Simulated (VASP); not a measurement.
# Zr2Sn (P-62m) in VASP: notebook, part 2 of 2

VASP 6.6.1.

## Step 4: Single point, PBEsol

This run uses another cell than the first one, of 23.06 Å³/atom.

INCAR

```
SYSTEM = Zr2Sn
PREC = Accurate ; ENCUT = 520
EDIFF = 1E-6 ; ISMEAR = -1
SIGMA = 0.1 ; LREAL = .False.
LASPH = .True. ; NELM = 100
ALGO = Normal ; ISIF = 2
LWAVE = .False. ; LCHARG = .True.
GGA = PS ; LELF = .True.
LVHAR = .True. ; NBANDS = 47
```

KPOINTS

```
Automatic mesh
0
Gamma
  5 5 5
  0 0 0
```

POSCAR

```
Zr2Sn
1.0
    5.6699867982      0.0000000000      0.0000000000
   -2.8349933941      4.9103526048      0.0000000000
    0.0000000000      0.0000000000      4.9688261873
Zr Sn
4 2
Direct
    0.6490890000      0.6490890000      0.5000000000
    0.0000000000      0.0000000000      0.0000000000
    0.0000000000      0.3509110000      0.5000000000
    0.3509110000      0.0000000000      0.5000000000
    0.6666666667      0.3333333333      0.0000000000
    0.3333333333      0.6666666667      0.0000000000
```

Potentials or basis: VASP PAW PBE potentials, release 64 (Zr_sv, Sn_d).

Launch:

```bash
> cat potpaw_PBE.64/Zr_sv/POTCAR potpaw_PBE.64/Sn_d/POTCAR > POTCAR
> mpirun -np 1 vasp_std > vasp.out
```

OUTCAR:

```text
SYSTEM = Zr2Sn
   PREC = Accurate
   ENCUT = 520
   EDIFF = 1E-6
   ISMEAR = -1
   LREAL = .False.
   LASPH = .True.
   NELM = 100
   ISIF = 2
   GGA = PS

 ion  position               nearest neighbor table
   1  0.649  0.649  0.500-   5 3.09   5 3.09   6 3.09   6 3.09   2 3.18   2 3.18   4 3.19   3 3.19
                             4 3.19   3 3.19   3 3.45   4 3.45
   2  0.000  0.000  0.000-   3 3.18   3 3.18   4 3.18   4 3.18   1 3.18   1 3.18   6 3.27   5 3.27
                             6 3.27   5 3.27   5 3.27   6 3.27
   3  0.000  0.351  0.500-   5 3.09   5 3.09   6 3.09   6 3.09   2 3.18   2 3.18   1 3.19   4 3.19
                             1 3.19   4 3.19   4 3.45   1 3.45
   4  0.351  0.000  0.500-   6 3.09   6 3.09   5 3.09   5 3.09   2 3.18   2 3.18   1 3.19   1 3.19
                             3 3.19   3 3.19   3 3.45   1 3.45
   5  0.667  0.333  0.000-   1 3.09   1 3.09   3 3.09   3 3.09   4 3.09   4 3.09   2 3.27   6 3.27
                             6 3.27   2 3.27   6 3.27   2 3.27
   6  0.333  0.667  0.000-   4 3.09   4 3.09   1 3.09   1 3.09   3 3.09   3 3.09   2 3.27   5 3.27
                             5 3.27   2 3.27   5 3.27   2 3.27

  LATTYP: Found a hexagonal cell.
 ALAT       =     5.6699867982
 C/A-ratio  =     0.8763382287

  Lattice vectors:

 A1 = (   5.6699867982,   0.0000000000,   0.0000000000)
 A2 = (  -2.8349933941,   4.9103526048,   0.0000000000)
 A3 = (   0.0000000000,   0.0000000000,   4.9688261873)

Analysis of symmetry for initial positions (statically):
=====================================================================
 Subroutine PRICEL returns:
 Original cell was already a primitive cell.

 Routine SETGRP: Setting up the symmetry group for a
 hexagonal supercell.

 Subroutine GETGRP returns: Found 12 space group operations
 (whereof 12 operations were pure point group operations)
 out of a pool of 24 trial point group operations.

The static configuration has the point symmetry D_3h.

Analysis of symmetry for dynamics (positions and initial velocities):
=====================================================================
 Subroutine PRICEL returns:
 Original cell was already a primitive cell.

 Routine SETGRP: Setting up the symmetry group for a
 hexagonal supercell.

 Subroutine GETGRP returns: Found 12 space group operations
 (whereof 12 operations were pure point group operations)
 out of a pool of 24 trial point group operations.

The dynamic configuration has the point symmetry D_3h.

 Subroutine INISYM returns: Found 12 space group operations
 (whereof 12 operations are pure point group operations),
 and found     1 'primitive' translations

----------------------------------------------------------------------------------------

                                     Primitive cell

  volume of cell :     138.3402

  direct lattice vectors                    reciprocal lattice vectors
     5.669986798  0.000000000  0.000000000     0.176367254  0.101825681  0.000000000
    -2.834993394  4.910352605  0.000000000     0.000000000  0.203651363  0.000000000
     0.000000000  0.000000000  4.968826187     0.000000000  0.000000000  0.201254776

  length of vectors
     5.669986798  5.669986794  4.968826187     0.203651363  0.203651363  0.201254776

[... 51 lines left out ...]
  0.200000  0.000000  0.200000     12.000000
  0.400000  0.000000  0.200000     12.000000
  0.200000  0.200000  0.200000     12.000000
  0.400000  0.200000  0.200000     12.000000
  0.000000  0.000000  0.400000      2.000000
  0.200000  0.000000  0.400000     12.000000
  0.400000  0.000000  0.400000     12.000000
  0.200000  0.200000  0.400000     12.000000
  0.400000  0.200000  0.400000     12.000000
   k-points           NKPTS =     15   k-points in BZ     NKDIM =     15   number of bands    NBANDS=     47
   number of dos      NEDOS =    301   number of ions     NIONS =      6
   total plane-waves  NPLWV =  70560
   dimension x,y,z NGX =    42 NGY =   42 NGZ =   40
   dimension x,y,z NGXF=    84 NGYF=   84 NGZF=   80
   ions per type =               4   2
   NGX,Y,Z   is equivalent  to a cutoff of  12.31, 12.31, 13.38 a.u.
   NGXF,Y,Z  is equivalent  to a cutoff of  24.63, 24.63, 26.77 a.u.
 SYSTEM =  Zr2Sn
   PREC   = accura    normal or accurate (medium, high low for compatibility)
   ISTART =      0    job   : 0-new  1-cont  2-samecut
   ICHARG =      2    charge: 1-file 2-atom 10-const
   ISPIN  =      1    spin polarized calculation?
   LNONCOLLINEAR =      F non collinear calculations
   LSORBIT =      F    spin-orbit coupling
   LASPH  =      T    aspherical Exc in radial PAW
   ENCUT  =  520.0 eV  38.22 Ry    6.18 a.u.  10.54 10.54  9.24*2*pi/ulx,y,z
   NELM   =    100;   NELMIN=  2; NELMDL= -5     # of ELM steps
   EDIFF  = 0.1E-05   stopping-criterion for ELM
   LREAL  =      F    real-space projection
   EDIFFG = 0.1E-04   stopping-criterion for IOM
   NSW    =      0    number of steps for IOM
   IBRION =     -1    ionic relax: 0-MD 1-quasi-New 2-CG
   NFREE  =      0    steps in history (QN), initial steepest desc. (CG)
   ISIF   =      2    stress and relaxation
   ISYM   =      2    0-nonsym 1-usesym 2-fastsym
   POTIM  = 0.5000    time-step for ionic-motion
   TEBEG  =    0.0;   TEEND  =   0.0 temperature during run
   PSTRESS=    0.0 pullay stress
   NELECT =      76.0000    total number of electrons
   NUPDOWN=      -1.0000    fix difference up-down
   EMIN   =  10.00;   EMAX   =-10.00  energy-range for DOS
   EFERMI =   0.00;   METHOD = LEGACY
   ISMEAR =    -1;   SIGMA  =   0.10  broadening in eV -4-tet -1-fermi 0-gaus
   EFERMI_NEDOS =   21; number of points for ismear=-14 and -15
   IALGO  =     38    algorithm
   IMIX   =      4    mixing-type and parameters
     AMIX     =   0.40;   BMIX     =  1.00
     AMIX_MAG =   1.60;   BMIX_MAG =  1.00
  volume/ion in A,a.u.               =      23.06       155.59
  Fermi-wavevector in a.u.,A,eV,Ry     =   1.340797  2.533740 24.459709  1.797738
  Thomas-Fermi vector in A             =   2.469082
   LORBIT       =      0    0 simple, 1 ext, 2 COOP (PROOUT), +10 PAW based schemes
   GGA     = PS    functional components
   LHFCALC =     F    Hartree Fock is set to
   AEXX    =    0.0000 exact exchange contribution
   IVDW    =     0    specifies the selected vdW correction
   LEPSILON=     F    determine dielectric tensor
   LRPA    =     F    only Hartree local field effects (RPA)
 non-spin polarized calculation
  energy-cutoff  :      520.00
  volume of cell :      138.34
 maximum number of plane-waves:      3749
 NGX is ok and might be reduce to    42
   NGX = 21   NGY = 21   NGZ = 19

 number of electron      75.9999985 magnetization

 Free energy of the ion-electron system (eV)
  ---------------------------------------------------
  ext. energy  EPLUGINS =         0.00000000
  ---------------------------------------------------
  free energy    TOTEN  =       -47.09031582 eV

  energy without entropy =      -46.89783731  energy(sigma->0) =      -46.99407656

 E-fermi :   9.1982     XC(G=0): -11.2665

 val. band max:        9.1627486521   @ k =   0.2000   0.2000   0.2000
 cond. band min:       9.2007057304   @ k =   0.0000   0.0000   0.4000
 fundamental gap:      0.0379570782
 Fermi energy:         9.1981696278

 k-point     1 :       0.0000    0.0000    0.0000
  band No.  band energies     occupation
      1     -39.5956      2.00000
      2     -39.5077      2.00000
      3     -39.4645      2.00000
      4     -39.4645      2.00000
      5     -17.8917      2.00000
      6     -17.8366      2.00000
[... 739 lines left out ...]
     46      11.6626      0.00000
     47      11.9526      0.00000

------------------------ aborting loop because EDIFF is reached ----------------------------------------

  FORCE on cell =-STRESS in cart. coord.  units (eV):
  Direction    XX          YY          ZZ          XY          YZ          ZX
  --------------------------------------------------------------------------------------
  -------------------------------------------------------------------------------------
  Total       -4.2111697     -4.2111697     -4.2267322     -0.0000000      0.0000000      0.0000000
  in kB      -48.7713521    -48.7713521    -48.9515878     -0.0000000      0.0000000      0.0000000
  external PRESSURE =     -48.8314307 kB  Pullay stress =       0.0000000 kB

 VOLUME and BASIS-vectors are now :
 -----------------------------------------------------------------------------
  energy-cutoff  :      520.00
  volume of cell :      138.34
      direct lattice vectors                 reciprocal lattice vectors
     5.669986798  0.000000000  0.000000000     0.176367254  0.101825681  0.000000000
    -2.834993394  4.910352605  0.000000000     0.000000000  0.203651363  0.000000000
     0.000000000  0.000000000  4.968826187     0.000000000  0.000000000  0.201254776

 POSITION                                       TOTAL-FORCE (eV/Angst)
 -----------------------------------------------------------------------------------
      1.84016      3.18726      2.48441        -0.046420     -0.080401      0.000000
      0.00000      0.00000      0.00000         0.000000     -0.000000      0.000000
     -0.99483      1.72310      2.48441        -0.046420      0.080401      0.000000
      1.98966      0.00000      2.48441         0.092839     -0.000000     -0.000000
      2.83499      1.63678      0.00000         0.000000      0.000000      0.000000
      0.00000      3.27357      0.00000         0.000000      0.000000      0.000000
 -----------------------------------------------------------------------------------
    total drift:                               -0.000000     -0.000000     -0.000000

  FREE ENERGIE OF THE ION-ELECTRON SYSTEM (eV)
  ---------------------------------------------------
  free  energy   TOTEN  =       -47.0903158220 eV

  energy  without entropy=      -46.8978373078  energy(sigma->0) =      -46.99407656
```

Run time: 71 s. Hardware: 1 thread of Intel Xeon Platinum 8488C (Sapphire Rapids), shared host; peak memory 0.28 GiB.

What came out:

| Quantity | Value |
| --- | --- |
| Free energy | -47.0903 eV |
| Pressure | -4.9 GPa |
| Largest force | 0.093 eV/Å |
| Band gap on the k mesh | zero (bands 38 and 39 overlap by 0.15 eV) |

Forces in eV/Å, atoms in the order of the input:
```
Zr  -0.046 -0.080  0.000
Zr   0.000  0.000  0.000
Zr  -0.046  0.080  0.000
Zr   0.093  0.000  0.000
Sn   0.000  0.000  0.000
Sn   0.000  0.000  0.000
```

Levels at points of the mesh, in eV from the Fermi level:
```
           k point  band 34  band 35  band 36  band 37  band 38  band 39  band 40  band 41  band 42  band 43
(0.00, 0.00, 0.00)    -1.16    -1.16    -1.15    -1.09    -1.09     0.95     0.97     0.97     1.31     1.89
```

Caveat: the cell stands under tension; the PAW data sets were made with another functional, which shifts forces and pressure a little; spin-orbit coupling is left out, which moves the levels of the heavy elements.

## Step 5: The runs side by side

```tsv
cell	gap on the mesh (eV)	pressure (GPa)	largest force (eV/Å)
a = 5.555, b = 5.555, c = 4.868 Å, angles 90.0, 90.0, 120.0°, 6 atoms	none	1.3	0.05
a = 5.613, b = 5.613, c = 4.919 Å, angles 90.0, 90.0, 120.0°, 6 atoms	none	-2.1	0.07
a = 5.670, b = 5.670, c = 4.969 Å, angles 90.0, 90.0, 120.0°, 6 atoms	none	-4.9	0.09
```

Alike in all rows: task single point; level PBEsol; potentials or basis VASP PAW PBE potentials, release 64 (Zr_sv, Sn_d); no spin polarisation; k mesh 5 × 5 × 5; cutoff (eV) 520; smearing fermi-dirac 0.1 eV.

Caveats: the PAW data sets were made with another functional, which shifts forces and pressure a little; spin-orbit coupling is left out, which moves the levels of the heavy elements; the cell stands under tension (at least some runs).

Total energies depend on the potentials used, so only differences within one code and one set of settings carry meaning.

The gap in the log of VASP goes by the Fermi energy; the results here count the filled bands.